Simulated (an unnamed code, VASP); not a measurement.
# BaTiO3: VASP beside the unnamed code, part 2 of 3

Aim: how closely do two programs agree when they are given the same cell, functional and k mesh? The cell is taken from a series of runs on this material, whose earlier steps may have relaxed, scaled, displaced or heated it; both programs get it as it stands.

VASP 6.6.1 and the unnamed code.

So far: Set-up; the unnamed code: zone-centre phonons, PBEsol.

## 3. VASP: zone-centre phonons, PBEsol

Level of this step: PBEsol, no spin polarisation; plane waves and PAW (O, Ti_sv, Ba_sv) (VASP).

The same cell, functional and mesh now go to VASP, with its own data sets.

Lines of VASP's logs that name or quote its potential files are left out.

INCAR reads:

```
SYSTEM = BaTiO3
PREC = Accurate
ENCUT = 600
EDIFF = 1E-08
NELM = 120
ISMEAR = 0
SIGMA = 0.01
LREAL = .FALSE.
ALGO = Normal
GGA = PS
NBANDS = 26
LASPH = .TRUE.
LORBIT = 11
LWAVE = .FALSE.
LCHARG = .FALSE.
ISIF = 2
IBRION = 8
LEPSILON = .TRUE.
GGA_COMPAT = .FALSE.
EFERMI = MIDGAP
KPAR = 2
```

POSCAR reads:

```
BaTiO3
1.0
    3.8477727849      0.0000000000      0.0000000000
    0.0000000000      3.8477727849      0.0000000000
    0.0000000000      0.0000000000      3.8477652588
O Ti Ba
3 1 1
Direct
    0.5000000000      0.5000000000      0.0086229126
    0.5000000000      1.0000000000      0.5086229126
    1.0000000000      0.5000000000      0.5086229126
    0.5000000000      0.5000000000      0.5086229126
    0.0000000000      0.0000000000      0.0086229126
```

KPOINTS reads:

```
Automatic mesh
0
Gamma
8 8 8
0 0 0
```

Potentials, in the order of the species: O, Ti_sv and Ba_sv (PBE family, release 64).

Run with:

```sh
$ mpirun -np 2 vasp_std
```

The program printed:

```text
[banner, memory and clock lines left out]
running    2 mpi-ranks, on    1 nodes
 distrk:  each k-point on    1 cores,    2 groups
 distr:  one band on    1 cores,    1 groups

 POSCAR found type information on POSCAR O TiBa
 POSCAR found :  3 types and       5 ions
|                                                                             |
|               ----> ADVICE to this user running VASP <----                  |
|                                                                             |
|     You enforced a specific xc type in the INCAR file but a different       |
|     [... a line on the potential file left out ...]
|     I HOPE YOU KNOW WHAT YOU ARE DOING!                                     |
|                                                                             |

 LDA part: xc-table for (Slater+PW92), standard interpolation
 POSCAR, INCAR and KPOINTS ok, starting setup
 FFT: planning ... GRIDC
 FFT: planning ... GRID_SOFT
 FFT: planning ... GRID
 WAVECAR not read
 entering main loop
       N       E                     dE             d eps       ncg     rms          rms(c)
DAV:   1     0.479634447168E+03    0.47963E+03   -0.23277E+04  1820   0.189E+03
DAV:   2     0.353793878163E+01   -0.47610E+03   -0.45819E+03  2054   0.496E+02
DAV:   3    -0.488885525708E+02   -0.52426E+02   -0.51630E+02  2592   0.154E+02
DAV:   4    -0.513956410965E+02   -0.25071E+01   -0.25037E+01  2710   0.296E+01
DAV:   5    -0.514512357747E+02   -0.55595E-01   -0.55583E-01  2456   0.375E+00    0.262E+01
DAV:   6    -0.415690461923E+02    0.98822E+01   -0.55620E+01  2580   0.755E+01    0.107E+01
DAV:   7    -0.416264049571E+02   -0.57359E-01   -0.72284E+00  2328   0.201E+01    0.767E+00
DAV:   8    -0.416006324333E+02    0.25773E-01   -0.13151E+00  2228   0.114E+01    0.216E+00
DAV:   9    -0.415655746510E+02    0.35058E-01   -0.27523E-01  2438   0.500E+00    0.866E-01
DAV:  10    -0.415700263108E+02   -0.44517E-02   -0.12595E-01  2132   0.227E+00    0.929E-01
DAV:  11    -0.415593865802E+02    0.10640E-01   -0.61074E-02  2714   0.200E+00    0.153E-01
DAV:  12    -0.415591992151E+02    0.18737E-03   -0.28253E-03  2098   0.523E-01    0.329E-02
DAV:  13    -0.415592216725E+02   -0.22457E-04   -0.11106E-04  2458   0.757E-02    0.353E-02
DAV:  14    -0.415592230676E+02   -0.13951E-05   -0.95506E-05  2516   0.974E-02    0.129E-02
DAV:  15    -0.415592222390E+02    0.82852E-06   -0.11117E-05  2252   0.355E-02    0.298E-03
DAV:  16    -0.415592220466E+02    0.19239E-06   -0.84101E-07  2326   0.797E-03    0.945E-04
DAV:  17    -0.415592220359E+02    0.10741E-07   -0.15056E-07  2258   0.444E-03    0.792E-04
DAV:  18    -0.415592220277E+02    0.82423E-08   -0.18736E-08  1576   0.146E-03
   1 F= -.41559222E+02 E0= -.41559222E+02  d E =0.000000E+00
 Linear response reoptimize wavefunctions to high precision
DAV:   1    -0.415592220224E+02    0.52682E-08   -0.49945E-09  1792   0.562E-04
DAV:   2    -0.415592220224E+02   -0.39563E-10   -0.61740E-10  1142   0.222E-04
 Linear response G [H, r] |phi>, progress :
  Direction:   1
       N       E                     dE             d eps       ncg     rms
RMM:   1    -0.142659385808E+03   -0.14266E+03   -0.19805E+03  2798   0.655E+02
RMM:   2    -0.137098112072E+03    0.55613E+01   -0.92978E+01  3297   0.535E+01
RMM:   3    -0.139909524443E+03   -0.28114E+01   -0.23945E+01  3996   0.163E+01
RMM:   4    -0.140486289258E+03   -0.57676E+00   -0.55613E+00  4327   0.694E+00
RMM:   5    -0.140691887979E+03   -0.20560E+00   -0.19674E+00  4402   0.346E+00
RMM:   6    -0.140761560382E+03   -0.69672E-01   -0.77760E-01  4448   0.190E+00
RMM:   7    -0.140797279467E+03   -0.35719E-01   -0.32642E-01  4486   0.112E+00
RMM:   8    -0.140807531914E+03   -0.10252E-01   -0.41129E-01  4521   0.693E-01
RMM:   9    -0.140814984137E+03   -0.74522E-02   -0.12685E-02  4507   0.451E-01
RMM:  10    -0.140819830409E+03   -0.48463E-02   -0.11430E-01  4483   0.313E-01
RMM:  11    -0.140822081845E+03   -0.22514E-02   -0.38171E-02  4430   0.227E-01
RMM:  12    -0.140824654544E+03   -0.25727E-02   -0.50243E-02  4384   0.170E-01
RMM:  13    -0.140825094298E+03   -0.43975E-03   -0.84486E-03  4354   0.131E-01
RMM:  14    -0.140826044052E+03   -0.94975E-03   -0.22636E-02  4347   0.103E-01
RMM:  15    -0.140826729686E+03   -0.68563E-03   -0.17401E-02  4331   0.828E-02
RMM:  16    -0.140826534044E+03    0.19564E-03   -0.82116E-03  4328   0.689E-02
RMM:  17    -0.140826833042E+03   -0.29900E-03    0.76025E-04  4289   0.579E-02
RMM:  18    -0.140826832506E+03    0.53589E-06   -0.53279E-03  4307   0.504E-02
RMM:  19    -0.140827015013E+03   -0.18251E-03    0.22500E-03  4294   0.446E-02
RMM:  20    -0.140826966100E+03    0.48913E-04   -0.26114E-03  4315   0.408E-02
RMM:  21    -0.140827029889E+03   -0.63788E-04    0.63268E-04  4298   0.375E-02
RMM:  22    -0.140827051839E+03   -0.21950E-04   -0.19628E-03  4333   0.352E-02
[...]
RMM:  15    -0.936548463340E+00   -0.61619E-05   -0.91632E-05  9133   0.422E-03    0.814E-04
RMM:  16    -0.936550790393E+00   -0.23271E-05   -0.82059E-05  8622   0.321E-03    0.105E-03
RMM:  17    -0.936557799421E+00   -0.70090E-05   -0.60475E-05  8197   0.260E-03    0.107E-03
RMM:  18    -0.936556788142E+00    0.10113E-05   -0.41886E-05  8137   0.220E-03    0.127E-03
RMM:  19    -0.936566142464E+00   -0.93543E-05   -0.36547E-05  8160   0.202E-03    0.109E-03
[...]
RMM:   5    -0.376260821534E+00   -0.36843E-03   -0.48707E-04  8632   0.810E-02    0.955E-03
RMM:   6    -0.376310587127E+00   -0.49766E-04   -0.11981E-04  8924   0.348E-02    0.509E-03
RMM:   7    -0.376302992171E+00    0.75950E-05   -0.64742E-05  8620   0.170E-02    0.261E-03
RMM:   8    -0.376286485464E+00    0.16507E-04   -0.19354E-05  8093   0.972E-03    0.396E-04
RMM:   9    -0.376290048594E+00   -0.35631E-05   -0.20917E-05  9117   0.508E-03    0.458E-04
RMM:  10    -0.376289063052E+00    0.98554E-06   -0.75835E-06  8818   0.288E-03    0.139E-04
RMM:  11    -0.376288365725E+00    0.69733E-06   -0.75079E-06  9107   0.171E-03    0.136E-04
RMM:  12    -0.376287697742E+00    0.66798E-06   -0.10565E-06  8540   0.114E-03    0.250E-05
RMM:  13    -0.376287705914E+00   -0.81722E-08   -0.77314E-07  9505   0.813E-04    0.344E-05
RMM:  14    -0.376287673530E+00    0.32384E-07    0.73707E-07  9132   0.647E-04    0.130E-05
RMM:  15    -0.376287613223E+00    0.60307E-07    0.21414E-06  9096   0.557E-04    0.117E-05
RMM:  16    -0.376287643854E+00   -0.30631E-07    0.21502E-06  9071   0.507E-04    0.121E-05
RMM:  17    -0.376287646478E+00   -0.26234E-08    0.21656E-06  9595   0.477E-04    0.125E-05
 first order change of Fermi-energy  -0.44520E-02
 force on displaced ion       1 direction 3 :  -0.000  -0.000 -13.268
 Born effective charge ion    1 direction 3 :   0.000   0.000  -5.764
 Linear response progress:
  Degree of freedom:   3/  4
       N       E                     dE             d eps       ncg     rms          rms(c)
RMM:   1    -0.793908108454E+00   -0.79391E+00    0.58865E+00  4333   0.898E+01
RMM:   2    -0.746899930433E+00    0.47008E-01   -0.15047E-01  6340   0.275E+00    0.296E-01
RMM:   3    -0.746078864249E+00    0.82107E-03   -0.33206E-02  7435   0.700E-01    0.143E-01
RMM:   4    -0.746322247191E+00   -0.24338E-03   -0.11255E-02  8066   0.325E-01    0.295E-02
RMM:   5    -0.747040148224E+00   -0.71790E-03   -0.14633E-03  8688   0.120E-01    0.149E-02
RMM:   6    -0.747641295207E+00   -0.60115E-03   -0.21488E-04  8213   0.508E-02    0.345E-03
RMM:   7    -0.747765478756E+00   -0.12418E-03   -0.98591E-05  8846   0.269E-02    0.124E-03
RMM:   8    -0.747783068864E+00   -0.17590E-04   -0.54114E-05  9035   0.158E-02    0.872E-04
RMM:   9    -0.747795775414E+00   -0.12707E-04   -0.37666E-05  8964   0.103E-02    0.475E-04
RMM:  10    -0.747795620127E+00    0.15529E-06   -0.26199E-05  8957   0.728E-03    0.166E-04
RMM:  11    -0.747794144864E+00    0.14753E-05   -0.13664E-05  9330   0.545E-03    0.160E-04
RMM:  12    -0.747794910552E+00   -0.76569E-06   -0.14437E-05  8792   0.437E-03    0.115E-04
RMM:  13    -0.747795625949E+00   -0.71540E-06   -0.11450E-05  8866   0.362E-03    0.654E-05
RMM:  14    -0.747795467483E+00    0.15847E-06   -0.94110E-06  8870   0.309E-03    0.446E-05
RMM:  15    -0.747795442607E+00    0.24876E-07   -0.97326E-06  9237   0.267E-03    0.370E-05
RMM:  16    -0.747795496163E+00   -0.53556E-07   -0.83000E-06  8601   0.238E-03    0.126E-05
RMM:  17    -0.747795621581E+00   -0.12542E-06   -0.77562E-06  8784   0.213E-03    0.620E-05
RMM:  18    -0.747795971002E+00   -0.34942E-06   -0.81140E-06  9058   0.193E-03    0.116E-04
RMM:  19    -0.747795826410E+00    0.14459E-06   -0.61808E-06  8585   0.178E-03    0.817E-05
RMM:  20    -0.747795786823E+00    0.39588E-07   -0.66438E-06  9130   0.163E-03    0.760E-05
RMM:  21    -0.747795836596E+00   -0.49774E-07   -0.61449E-06  9534   0.151E-03    0.940E-05
RMM:  22    -0.747795819878E+00    0.16718E-07   -0.56290E-06  9240   0.141E-03    0.956E-05
RMM:  23    -0.747795852179E+00   -0.32301E-07   -0.53106E-06  9662   0.133E-03    0.107E-04
RMM:  24    -0.747795868768E+00   -0.16589E-07   -0.50586E-06  9520   0.125E-03    0.112E-04
 first order change of Fermi-energy   0.37184E-03
 force on displaced ion       4 direction 1 :  -4.858   0.000  -0.000
 Born effective charge ion    4 direction 1 :   7.345   0.000   0.000
 Linear response progress:
  Degree of freedom:   4/  4
       N       E                     dE             d eps       ncg     rms          rms(c)
RMM:   1    -0.194750451795E+00   -0.19475E+00    0.13113E-01  7972   0.197E+00
RMM:   2    -0.198389469278E+00   -0.36390E-02   -0.39025E-02  7805   0.515E-01    0.709E-02
RMM:   3    -0.198568933026E+00   -0.17946E-03   -0.49320E-03  8101   0.206E-01    0.531E-02
RMM:   4    -0.198699074054E+00   -0.13014E-03   -0.80019E-04  8010   0.996E-02    0.160E-02
RMM:   5    -0.198797785916E+00   -0.98712E-04   -0.23584E-04  8808   0.390E-02    0.895E-03
RMM:   6    -0.198859412809E+00   -0.61627E-04   -0.56845E-05  8634   0.197E-02    0.252E-03
RMM:   7    -0.198878142804E+00   -0.18730E-04   -0.31537E-05  8550   0.115E-02    0.150E-03
RMM:   8    -0.198879947192E+00   -0.18044E-05   -0.99914E-06  8639   0.685E-03    0.843E-04
RMM:   9    -0.198881666053E+00   -0.17189E-05   -0.30372E-06  9159   0.425E-03    0.821E-04
RMM:  10    -0.198880729834E+00    0.93622E-06   -0.37530E-06  8590   0.294E-03    0.133E-03
RMM:  11    -0.198884217460E+00   -0.34876E-05    0.54018E-06  8035   0.271E-03    0.334E-04
RMM:  12    -0.198885182783E+00   -0.96532E-06    0.41862E-06  9029   0.176E-03    0.214E-04
RMM:  13    -0.198885581714E+00   -0.39893E-06    0.89181E-06  9347   0.139E-03    0.196E-04
RMM:  14    -0.198886796177E+00   -0.12145E-05    0.53629E-06  8469   0.120E-03    0.594E-05
RMM:  15    -0.198887285758E+00   -0.48958E-06    0.41478E-06  8860   0.105E-03    0.140E-05
RMM:  16    -0.198887253836E+00    0.31922E-07    0.58078E-06  9609   0.922E-04    0.119E-05
RMM:  17    -0.198887297355E+00   -0.43518E-07    0.35386E-06  9431   0.848E-04    0.149E-05
RMM:  18    -0.198887318501E+00   -0.21146E-07    0.47506E-06  9424   0.780E-04    0.227E-05
RMM:  19    -0.198887261133E+00    0.57368E-07    0.22423E-06  9165   0.739E-04    0.501E-05
RMM:  20    -0.198887286448E+00   -0.25315E-07    0.29593E-06  9560   0.698E-04    0.540E-05
RMM:  21    -0.198887283132E+00    0.33162E-08    0.21074E-06  9171   0.668E-04    0.628E-05
RMM:  22    -0.198887300929E+00   -0.17797E-07    0.11350E-06  9315   0.645E-04    0.624E-05
RMM:  23    -0.198887305243E+00   -0.43134E-08    0.12829E-06  9050   0.624E-04    0.683E-05
RMM:  24    -0.198887348622E+00   -0.43379E-07    0.70021E-07  9509   0.607E-04    0.634E-05
 first order change of Fermi-energy  -0.31827E-03
 force on displaced ion       5 direction 1 : -10.257   0.000   0.000
 Born effective charge ion    5 direction 1 :   2.830   0.000   0.000
 Born effective charges drift removed
 Linear response finished
```

Hardware: 2 MPI ranks of Intel Xeon Platinum 8375C at 2.90GHz (Ice Lake), shared host.

[end of part 2 of 3]

[Lines on the potential files, build, host, timing and source positions are cut from VASP's logs without a mark.]

[Logs are printed without paths, hosts, clocks, repeated set-up lines and the standing remarks that a program may print on its own settings, such as how far it seeks lower states.]

[Hosts, paths, dates, database ids (printed as entryN), source tags and the programs' standing remarks are cut or masked in the printed files.]

[VASP runs that did not converge can be left out without a line of their own.]
